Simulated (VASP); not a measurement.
# Lattice of RbAu, functional by functional

Aim: relax RbAu at several levels of theory and compare the cells. The starting structure is a measured crystal structure from the Crystallography Open Database. The first relaxation on each setting starts from this cell expanded by 3 % in volume.

Method: Kohn-Sham DFT with plane waves and PAW; PBEsol, LDA, PBE, PBEsol + D3(BJ), r2SCAN and r2SCAN + rVV10, in VASP 6.6.1.

### Step 1. The starting structure

The structure is cubic, space group Pm-3m (No. 221). The conventional cell has a = 4.098 Å, b = 4.098 Å, c = 4.098 Å, α = 90.00°, β = 90.00°, γ = 90.00°. Nearest to Au lie 8 Rb at 3.55 Å. Nearest to Rb lie 8 Au at 3.55 Å. Farther neighbours are not listed.

### Step 2. Relaxation with PBEsol

PBEsol restores the gradient expansion of exchange and is tuned for the cells of solids. This run starts from the cell of an earlier relaxation, which isn't shown; the restart sets up the plane waves anew.

The input, INCAR:

```
SYSTEM = RbAu
PREC = Accurate
ENCUT = 450
EDIFF = 1E-06
NELM = 100
ISMEAR = 1
SIGMA = 0.15
LREAL = .FALSE.
ALGO = Normal
GGA = PS
NBANDS = 16
LASPH = .TRUE.
LORBIT = 11
LWAVE = .FALSE.
LCHARG = .FALSE.
KPAR = 4
IBRION = 2
NSW = 50
ISIF = 3
EDIFFG = -0.006
```

The input, POSCAR:

```
RbAu
1.0
    4.0249379012      0.0000000000      0.0000000000
    0.0000000000      4.0249379012      0.0000000000
    0.0000000000      0.0000000000      4.0249379012
Au Rb
1 1
Direct
    0.0000000000      0.0000000000      0.0000000000
    0.5000000000      0.5000000000      0.5000000000
```

The input, KPOINTS:

```
Automatic mesh
0
Gamma
12 12 12
0 0 0
```

Potentials, in the order of the species: Au and Rb_sv (PBE family, release 64).

Command:

```bash
$ mpirun -np 4 vasp_std
```

What it wrote:

```text
[banner, memory and clock lines left out]
running    4 mpi-ranks, on    1 nodes
 distrk:  each k-point on    1 cores,    4 groups
 distr:  one band on    1 cores,    1 groups

 POSCAR found type information on POSCAR AuRb
 POSCAR found :  2 types and       2 ions
|                                                                             |
|               ----> ADVICE to this user running VASP <----                  |
|                                                                             |
|     You enforced a specific xc type in the INCAR file but a different       |
|     [... a line on the potential file left out ...]
|     I HOPE YOU KNOW WHAT YOU ARE DOING!                                     |
|                                                                             |

 LDA part: xc-table for (Slater+PW92), standard interpolation
 POSCAR, INCAR and KPOINTS ok, starting setup
 FFT: planning ... GRIDC
 FFT: planning ... GRID_SOFT
 FFT: planning ... GRID
 WAVECAR not read
 entering main loop
       N       E                     dE             d eps       ncg     rms          rms(c)
DAV:   1     0.927134141874E+02    0.92713E+02   -0.86462E+03  2760   0.971E+02
DAV:   2    -0.161708325795E+01   -0.94330E+02   -0.89438E+02  3728   0.208E+02
DAV:   3    -0.521262607576E+01   -0.35955E+01   -0.35868E+01  3944   0.382E+01
DAV:   4    -0.527563572059E+01   -0.63010E-01   -0.62999E-01  3688   0.358E+00
DAV:   5    -0.527752440094E+01   -0.18887E-02   -0.18887E-02  3760   0.412E-01    0.456E+00
DAV:   6    -0.517750572711E+01    0.10002E+00   -0.29796E-01  2944   0.389E+00    0.222E+00
DAV:   7    -0.516039836092E+01    0.17107E-01   -0.19467E-02  3576   0.100E+00    0.111E+00
DAV:   8    -0.515769760471E+01    0.27008E-02   -0.10672E-02  3400   0.748E-01    0.168E-01
DAV:   9    -0.515778797555E+01   -0.90371E-04   -0.98098E-04  3280   0.201E-01    0.200E-02
DAV:  10    -0.515780370138E+01   -0.15726E-04   -0.27850E-05  3704   0.350E-02    0.100E-02
DAV:  11    -0.515780745987E+01   -0.37585E-05   -0.66189E-06  3560   0.175E-02    0.215E-03
DAV:  12    -0.515780766398E+01   -0.20411E-06   -0.41880E-07  2232   0.447E-03
   1 F= -.51578077E+01 E0= -.51578379E+01  d E =-.515781E+01
 curvature:   0.00 expect dE= 0.000E+00 dE for cont linesearch  0.000E+00
 trial: gam= 0.00000 g(F)=  0.000E+00 g(S)=  0.489E-05 ort = 0.000E+00 (trialstep = 0.100E+01)
 search vector abs. value=  0.489E-05
 reached required accuracy - stopping structural energy minimisation
```

Wall time 11 s (4 MPI ranks of AMD EPYC 9R14 (Zen 4), shared host); peak memory 0.71 GiB; 40 s of CPU time.

Lines that name or quote the potential files are left out of all logs, and their timing lines are given in words.

OUTCAR, selected parts (step 2):

```text
ion  position               nearest neighbor table
   1  0.000  0.000  0.000-   2 3.49   2 3.49   2 3.49   2 3.49   2 3.49   2 3.49   2 3.49   2 3.49

  LATTYP: Found a simple cubic cell.
 ALAT       =     4.0249379012

 Subroutine GETGRP returns: Found 48 space group operations
 (whereof 48 operations were pure point group operations)

The static configuration has the point symmetry O_h .

 Found     84 irreducible k-points:

   k-points           NKPTS =     84   k-points in BZ     NKDIM =     84   number of bands    NBANDS=     16

   dimension x,y,z NGX =    28 NGY =   28 NGZ =   28
   dimension x,y,z NGXF=    56 NGYF=   56 NGZF=   56

   ENCUT  =  450.0 eV  33.07 Ry    5.75 a.u.   6.96  6.96  6.96*2*pi/ulx,y,z

   NELECT =      20.0000    total number of electrons

 k-points in reciprocal lattice and weights: Automatic mesh
   0.00000000  0.00000000  0.00000000       0.001
   0.08333333  0.00000000  0.00000000       0.003
   0.16666667  0.00000000  0.00000000       0.003
   0.25000000  0.00000000  0.00000000       0.003
   0.33333333  0.00000000  0.00000000       0.003
   0.41666667  0.00000000  0.00000000       0.003
   0.50000000  0.00000000  0.00000000       0.002
   0.08333333  0.08333333  0.00000000       0.007
   0.16666667  0.08333333  0.00000000       0.014
[...]
0.50000000  0.50000000  0.41666667       0.003
   0.50000000  0.50000000  0.50000000       0.001

 average (electrostatic) potential at core
       1 -69.9073       2 -36.8445

 E-fermi :   2.2169

 k-point     1 :       0.0000    0.0000    0.0000
  band No.  band energies     occupation
    ...
      6      -1.0489      2.00000
      7      -1.0489      2.00000
      8      -0.4767      2.00000
      9      -0.4767      2.00000
     10      -0.4767      2.00000
     11       6.8139      0.00000
     12       6.8139      0.00000
     13       8.6692      0.00000
     14       8.6692      0.00000
     15       8.6692      0.00000
    ...

 k-point     2 :       0.0833    0.0000    0.0000
  band No.  band energies     occupation
    ...
      6      -1.0411      2.00000
      7      -1.0163      2.00000
      8      -0.4810      2.00000
      9      -0.4810      2.00000
     10      -0.4739      2.00000
     11       6.6079      0.00000
     12       6.8078      0.00000
     13       8.4859      0.00000
     14       8.5017      0.00000
     15       8.5017      0.00000
    ...

 k-point     3 :       0.1667    0.0000    0.0000
  band No.  band energies     occupation
    ...
      6      -1.0197      2.00000
      7      -0.9206      2.00000
      8      -0.4927      2.00000
      9      -0.4927      2.00000
     10      -0.4662      2.00000
     11       5.8648      0.00000
     12       6.7906      0.00000
     13       8.1214      0.00000
     14       8.1214      0.00000
     15       8.5554      0.00000
    ...

  Total        0.0082225      0.0082225      0.0082225     -0.0000000     -0.0000000     -0.0000000
  in kB        0.2020390      0.2020390      0.2020390     -0.0000000     -0.0000000     -0.0000000
  external PRESSURE =       0.2020390 kB  Pullay stress =       0.0000000 kB

  energy-cutoff  :      450.00
  volume of cell :       65.20
      direct lattice vectors                 reciprocal lattice vectors
     4.024937901  0.000000000  0.000000000     0.248451038  0.000000000  0.000000000
     0.000000000  4.024937901  0.000000000     0.000000000  0.248451038  0.000000000
     0.000000000  0.000000000  4.024937901     0.000000000  0.000000000  0.248451038

 POSITION                                       TOTAL-FORCE (eV/Angst)
 -----------------------------------------------------------------------------------
      0.00000      0.00000      0.00000         0.000000      0.000000      0.000000
      2.01247      2.01247      2.01247         0.000000      0.000000      0.000000
 -----------------------------------------------------------------------------------
    total drift:                                0.000000      0.000000      0.000000

  FREE ENERGIE OF THE ION-ELECTRON SYSTEM (eV)
  ---------------------------------------------------
  free  energy   TOTEN  =        -5.1578076640 eV

  energy  without entropy=       -5.1578982328  energy(sigma->0) =       -5.15783785

 reached required accuracy - stopping structural energy minimisation

 total charge
# of ion       s       p       d       tot
------------------------------------------
    1        0.814   0.026   8.811   9.650
    2        1.945   5.332   0.038   7.316
--------------------------------------------------
tot          2.759   5.358   8.849  16.966

[... 3 further parts left out ...]
```

The PAW data sets were made with PBE, which is usual practice but a small mismatch for other functionals. The run keeps the 48 symmetry operations of its start, so it cannot find a distortion of lower symmetry.

With PBEsol the relaxed cell holds 32.602 Å³ an atom, -5.25 % against the measured cell, with a = 4.025 Å.

### Step 3. Relaxation with LDA

LDA, the lowest rung, knows the local density alone. This run starts from the cell of an earlier relaxation, which isn't shown; the restart sets up the plane waves anew.

INCAR, as its differences from that of step 2:

```diff
@@ -9,3 +9,3 @@
 ALGO = Normal
-GGA = PS
+GGA = CA
 NBANDS = 16
```

The input, POSCAR:

```
RbAu
1.0
    3.9099448381      0.0000000000      0.0000000000
    0.0000000000      3.9099448381      0.0000000000
    0.0000000000      0.0000000000      3.9099448381
Au Rb
1 1
Direct
    0.0000000000      0.0000000000      0.0000000000
    0.5000000000      0.5000000000      0.5000000000
```

KPOINTS is that of step 2.

Potentials, in the order of the species: Au and Rb_sv (LDA family, release 64).

Command:

```bash
$ mpirun -np 4 vasp_std
```

What it wrote:

```text
[banner, memory and clock lines left out]
running    4 mpi-ranks, on    1 nodes
[...]
LDA part: xc-table for (Slater(with rela. corr.)+CA(PZ))
 , standard interpolation
 POSCAR, INCAR and KPOINTS ok, starting setup
[...]
entering main loop
       N       E                     dE             d eps       ncg     rms          rms(c)
DAV:   1     0.918226182319E+02    0.91823E+02   -0.87791E+03  2760   0.983E+02
DAV:   2    -0.229259168818E+01   -0.94115E+02   -0.89343E+02  3664   0.213E+02
DAV:   3    -0.579631164804E+01   -0.35037E+01   -0.34951E+01  4016   0.379E+01
DAV:   4    -0.586283129970E+01   -0.66520E-01   -0.66510E-01  3576   0.371E+00
[...]
DAV:   9    -0.571750952209E+01    0.11463E-03   -0.90901E-04  3176   0.189E-01    0.291E-02
DAV:  10    -0.571751618788E+01   -0.66658E-05   -0.35198E-05  3552   0.387E-02    0.824E-03
DAV:  11    -0.571751637776E+01   -0.18988E-06   -0.45288E-06  3464   0.145E-02
   1 F= -.57175164E+01 E0= -.57175646E+01  d E =-.571752E+01
[...]
reached required accuracy - stopping structural energy minimisation
```

It took 11 s on 4 MPI ranks; peak memory 0.65 GiB; 40 s of CPU time.

OUTCAR, selected parts (step 3):

```text
  Total       -0.0018599     -0.0018599     -0.0018599     -0.0000000     -0.0000000      0.0000000
  in kB       -0.0498515     -0.0498515     -0.0498515     -0.0000000     -0.0000000      0.0000000
  external PRESSURE =      -0.0498515 kB  Pullay stress =       0.0000000 kB

 POSITION                                       TOTAL-FORCE (eV/Angst)
 -----------------------------------------------------------------------------------
      0.00000      0.00000      0.00000         0.000000      0.000000      0.000000
      1.95497      1.95497      1.95497         0.000000      0.000000      0.000000
 -----------------------------------------------------------------------------------
    total drift:                                0.000000      0.000000      0.000000

  FREE ENERGIE OF THE ION-ELECTRON SYSTEM (eV)
  ---------------------------------------------------
  free  energy   TOTEN  =        -5.7175163778 eV

  energy  without entropy=       -5.7176611078  energy(sigma->0) =       -5.71756462

[... 2 parts as in an earlier step ...]

[... 2 further parts left out ...]
[key lines of the parts left out:]
E-fermi :   2.4651
```

With LDA the relaxed cell holds 29.887 Å³ an atom, -13.14 % against the measured cell, with a = 3.910 Å. That is -8.33 % from PBEsol.

### Step 4. Relaxation with PBE

PBE, the usual starting point, adds the gradient of the density. This run starts from the cell of an earlier relaxation, which isn't shown; the restart sets up the plane waves anew.

INCAR, as its differences from that of step 3:

```diff
@@ -9,3 +9,3 @@
 ALGO = Normal
-GGA = CA
+GGA = PE
 NBANDS = 16
```

The input, POSCAR:

```
RbAu
1.0
    4.2021707316      0.0000000000      0.0000000000
    0.0000000000      4.2021707316      0.0000000000
    0.0000000000      0.0000000000      4.2021707316
Au Rb
1 1
Direct
    0.0000000000      0.0000000000      0.0000000000
    0.5000000000      0.5000000000      0.5000000000
```

KPOINTS is that of step 3.

Potentials, in the order of the species: Au and Rb_sv (PBE family, release 64).

Command:

```bash
$ mpirun -np 4 vasp_std
```

What it wrote:

```text
[banner, memory and clock lines left out]
running    4 mpi-ranks, on    1 nodes
[...]
LDA part: xc-table for (Slater+PW92), standard interpolation
 POSCAR, INCAR and KPOINTS ok, starting setup
[...]
entering main loop
       N       E                     dE             d eps       ncg     rms          rms(c)
DAV:   1     0.937861078912E+02    0.93786E+02   -0.85157E+03  2752   0.957E+02
DAV:   2    -0.703652104658E+00   -0.94490E+02   -0.89295E+02  3696   0.202E+02
DAV:   3    -0.469979571957E+01   -0.39961E+01   -0.39870E+01  4128   0.389E+01
DAV:   4    -0.477335837191E+01   -0.73563E-01   -0.73553E-01  3728   0.364E+00
[...]
DAV:  10    -0.470825855393E+01   -0.48283E-05   -0.32753E-05  3728   0.382E-02    0.118E-02
DAV:  11    -0.470826730445E+01   -0.87505E-05   -0.12051E-05  3064   0.230E-02    0.275E-03
DAV:  12    -0.470826749683E+01   -0.19238E-06   -0.26316E-07  2952   0.334E-03
   1 F= -.47082675E+01 E0= -.47083162E+01  d E =-.470827E+01
[...]
DAV:   5    -0.470829100042E+01   -0.11093E-05   -0.15032E-06  2632   0.955E-03    0.473E-03
DAV:   6    -0.470829172736E+01   -0.72693E-06   -0.31867E-07  1648   0.436E-03
   2 F= -.47082917E+01 E0= -.47083404E+01  d E =-.242305E-04
 trial-energy change:   -0.000024  1 .order   -0.000025   -0.000029   -0.000020
 step:   3.0976(harm=  3.0976)  dis= 0.00000  next Energy=    -4.708313 (dE=-0.453E-04)
[...]
N       E                     dE             d eps       ncg     rms          rms(c)
DAV:   1    -0.471034032149E+01   -0.20493E-02   -0.35135E-02  2712   0.145E+00    0.286E-01
DAV:   2    -0.470842355716E+01    0.19168E-02   -0.69871E-03  2744   0.598E-01    0.827E-02
DAV:   3    -0.470831729023E+01    0.10627E-03   -0.21306E-04  3392   0.884E-02    0.505E-02
DAV:   4    -0.470829954851E+01    0.17742E-04   -0.14075E-04  4016   0.520E-02    0.132E-02
DAV:   5    -0.470830272141E+01   -0.31729E-05   -0.66882E-06  3264   0.200E-02    0.986E-03
DAV:   6    -0.470830438732E+01   -0.16659E-05   -0.13711E-06  2600   0.832E-03    0.169E-03
DAV:   7    -0.470830434761E+01    0.39711E-07   -0.18320E-07  1504   0.281E-03
   3 F= -.47083043E+01 E0= -.47083529E+01  d E =-.368508E-04
[...]
reached required accuracy - stopping structural energy minimisation
```

Elapsed: 32 s, on 4 MPI ranks; peak memory 0.82 GiB; 2 min of CPU time.

From OUTCAR (step 4):

```text
  Total        0.0067518      0.0067518      0.0067518     -0.0000000      0.0000000      0.0000000
  in kB        0.1464426      0.1464426      0.1464426     -0.0000000      0.0000000      0.0000000
  external PRESSURE =       0.1464426 kB  Pullay stress =       0.0000000 kB

 POSITION                                       TOTAL-FORCE (eV/Angst)
 -----------------------------------------------------------------------------------
      0.00000      0.00000      0.00000        -0.000000      0.000000      0.000000
      2.09793      2.09793      2.09793         0.000000     -0.000000      0.000000
 -----------------------------------------------------------------------------------
    total drift:                                0.000000      0.000000     -0.000000

  FREE ENERGIE OF THE ION-ELECTRON SYSTEM (eV)
  ---------------------------------------------------
  free  energy   TOTEN  =        -4.7083043476 eV

  energy  without entropy=       -4.7084499826  energy(sigma->0) =       -4.70835289

[... 2 parts as in an earlier step ...]

[... 2 further parts left out ...]
[key lines of the parts left out:]
E-fermi :   1.8770
```

With PBE the relaxed cell holds 36.935 Å³ an atom, +7.34 % against the measured cell, with a = 4.196 Å. That is +13.29 % from PBEsol.

### Step 5. Relaxation with PBEsol + D3(BJ)

D3 with Becke-Johnson damping keeps a finite attraction at short range. This run starts from the cell of an earlier relaxation, which isn't shown; the restart sets up the plane waves anew.

INCAR, as its differences from that of step 4:

```diff
@@ -9,3 +9,4 @@
 ALGO = Normal
-GGA = PE
+GGA = PS
+IVDW = 12
 NBANDS = 16
```

The input, POSCAR:

```
RbAu
1.0
    3.8931393120      0.0000000000      0.0000000000
    0.0000000000      3.8931393120      0.0000000000
    0.0000000000      0.0000000000      3.8931393120
Au Rb
1 1
Direct
    0.0000000000      0.0000000000      0.0000000000
    0.5000000000      0.5000000000      0.5000000000
```

KPOINTS is that of step 4.

Command:

```bash
$ mpirun -np 4 vasp_std
```

What it wrote:

```text
[banner, memory and clock lines left out]
running    4 mpi-ranks, on    1 nodes
[...]
[... a notice as in an earlier step ...]

 LDA part: xc-table for (Slater+PW92), standard interpolation
 POSCAR, INCAR and KPOINTS ok, starting setup
[...]
entering main loop
       N       E                     dE             d eps       ncg     rms          rms(c)
DAV:   1     0.906205160921E+02    0.90621E+02   -0.88068E+03  2792   0.979E+02
DAV:   2    -0.188667722361E+01   -0.92507E+02   -0.87787E+02  3656   0.210E+02
DAV:   3    -0.520211722803E+01   -0.33154E+01   -0.33067E+01  3888   0.370E+01
DAV:   4    -0.526349174574E+01   -0.61375E-01   -0.61359E-01  3744   0.359E+00
[...]
DAV:  10    -0.511949168971E+01   -0.14275E-04   -0.39266E-05  3632   0.415E-02    0.973E-03
DAV:  11    -0.511949433538E+01   -0.26457E-05   -0.62720E-06  3560   0.177E-02    0.372E-03
DAV:  12    -0.511949458554E+01   -0.25016E-06   -0.63275E-07  2232   0.569E-03
   1 F= -.58597051E+01 E0= -.58597564E+01  d E =-.585971E+01
[...]
reached required accuracy - stopping structural energy minimisation
```

Run time: 12 s. Hardware: 4 MPI ranks; peak memory 0.74 GiB.

Parts of OUTCAR (step 5):

```text
 Edisp (eV)   -0.74021

  Total       0.00224     0.00224     0.00224     0.00000     0.00000    -0.00000
  in kB       0.06076     0.06076     0.06076     0.00000     0.00000    -0.00000
  external pressure =        0.06 kB  Pullay stress =        0.00 kB

 POSITION                                       TOTAL-FORCE (eV/Angst)
 -----------------------------------------------------------------------------------
      0.00000      0.00000      0.00000         0.000000      0.000000      0.000000
      1.94657      1.94657      1.94657         0.000000      0.000000      0.000000
 -----------------------------------------------------------------------------------
    total drift:                                0.000000      0.000000      0.000000

  FREE ENERGIE OF THE ION-ELECTRON SYSTEM (eV)
  ---------------------------------------------------
  free  energy   TOTEN  =        -5.8597051052 eV

  energy  without entropy=       -5.8598589861  energy(sigma->0) =       -5.85975640

[... 2 parts as in an earlier step ...]

[... 2 further parts left out ...]
[key lines of the parts left out:]
E-fermi :   2.7471
```

With PBEsol + D3(BJ) the relaxed cell holds 29.503 Å³ an atom, -14.26 % against the measured cell, with a = 3.893 Å. That is -9.51 % from PBEsol.

(Continued in part 2 of 2.)

[Lines on the potential files, build, host, timing and source positions are cut from VASP's logs without a mark.]

[Logs are printed without paths, hosts, clocks, repeated set-up lines and the standing remarks that a program may print on its own settings, such as how far it seeks lower states.]

[Hosts, paths, dates, database ids (printed as entryN), source tags and the programs' standing remarks are cut or masked in the printed files.]
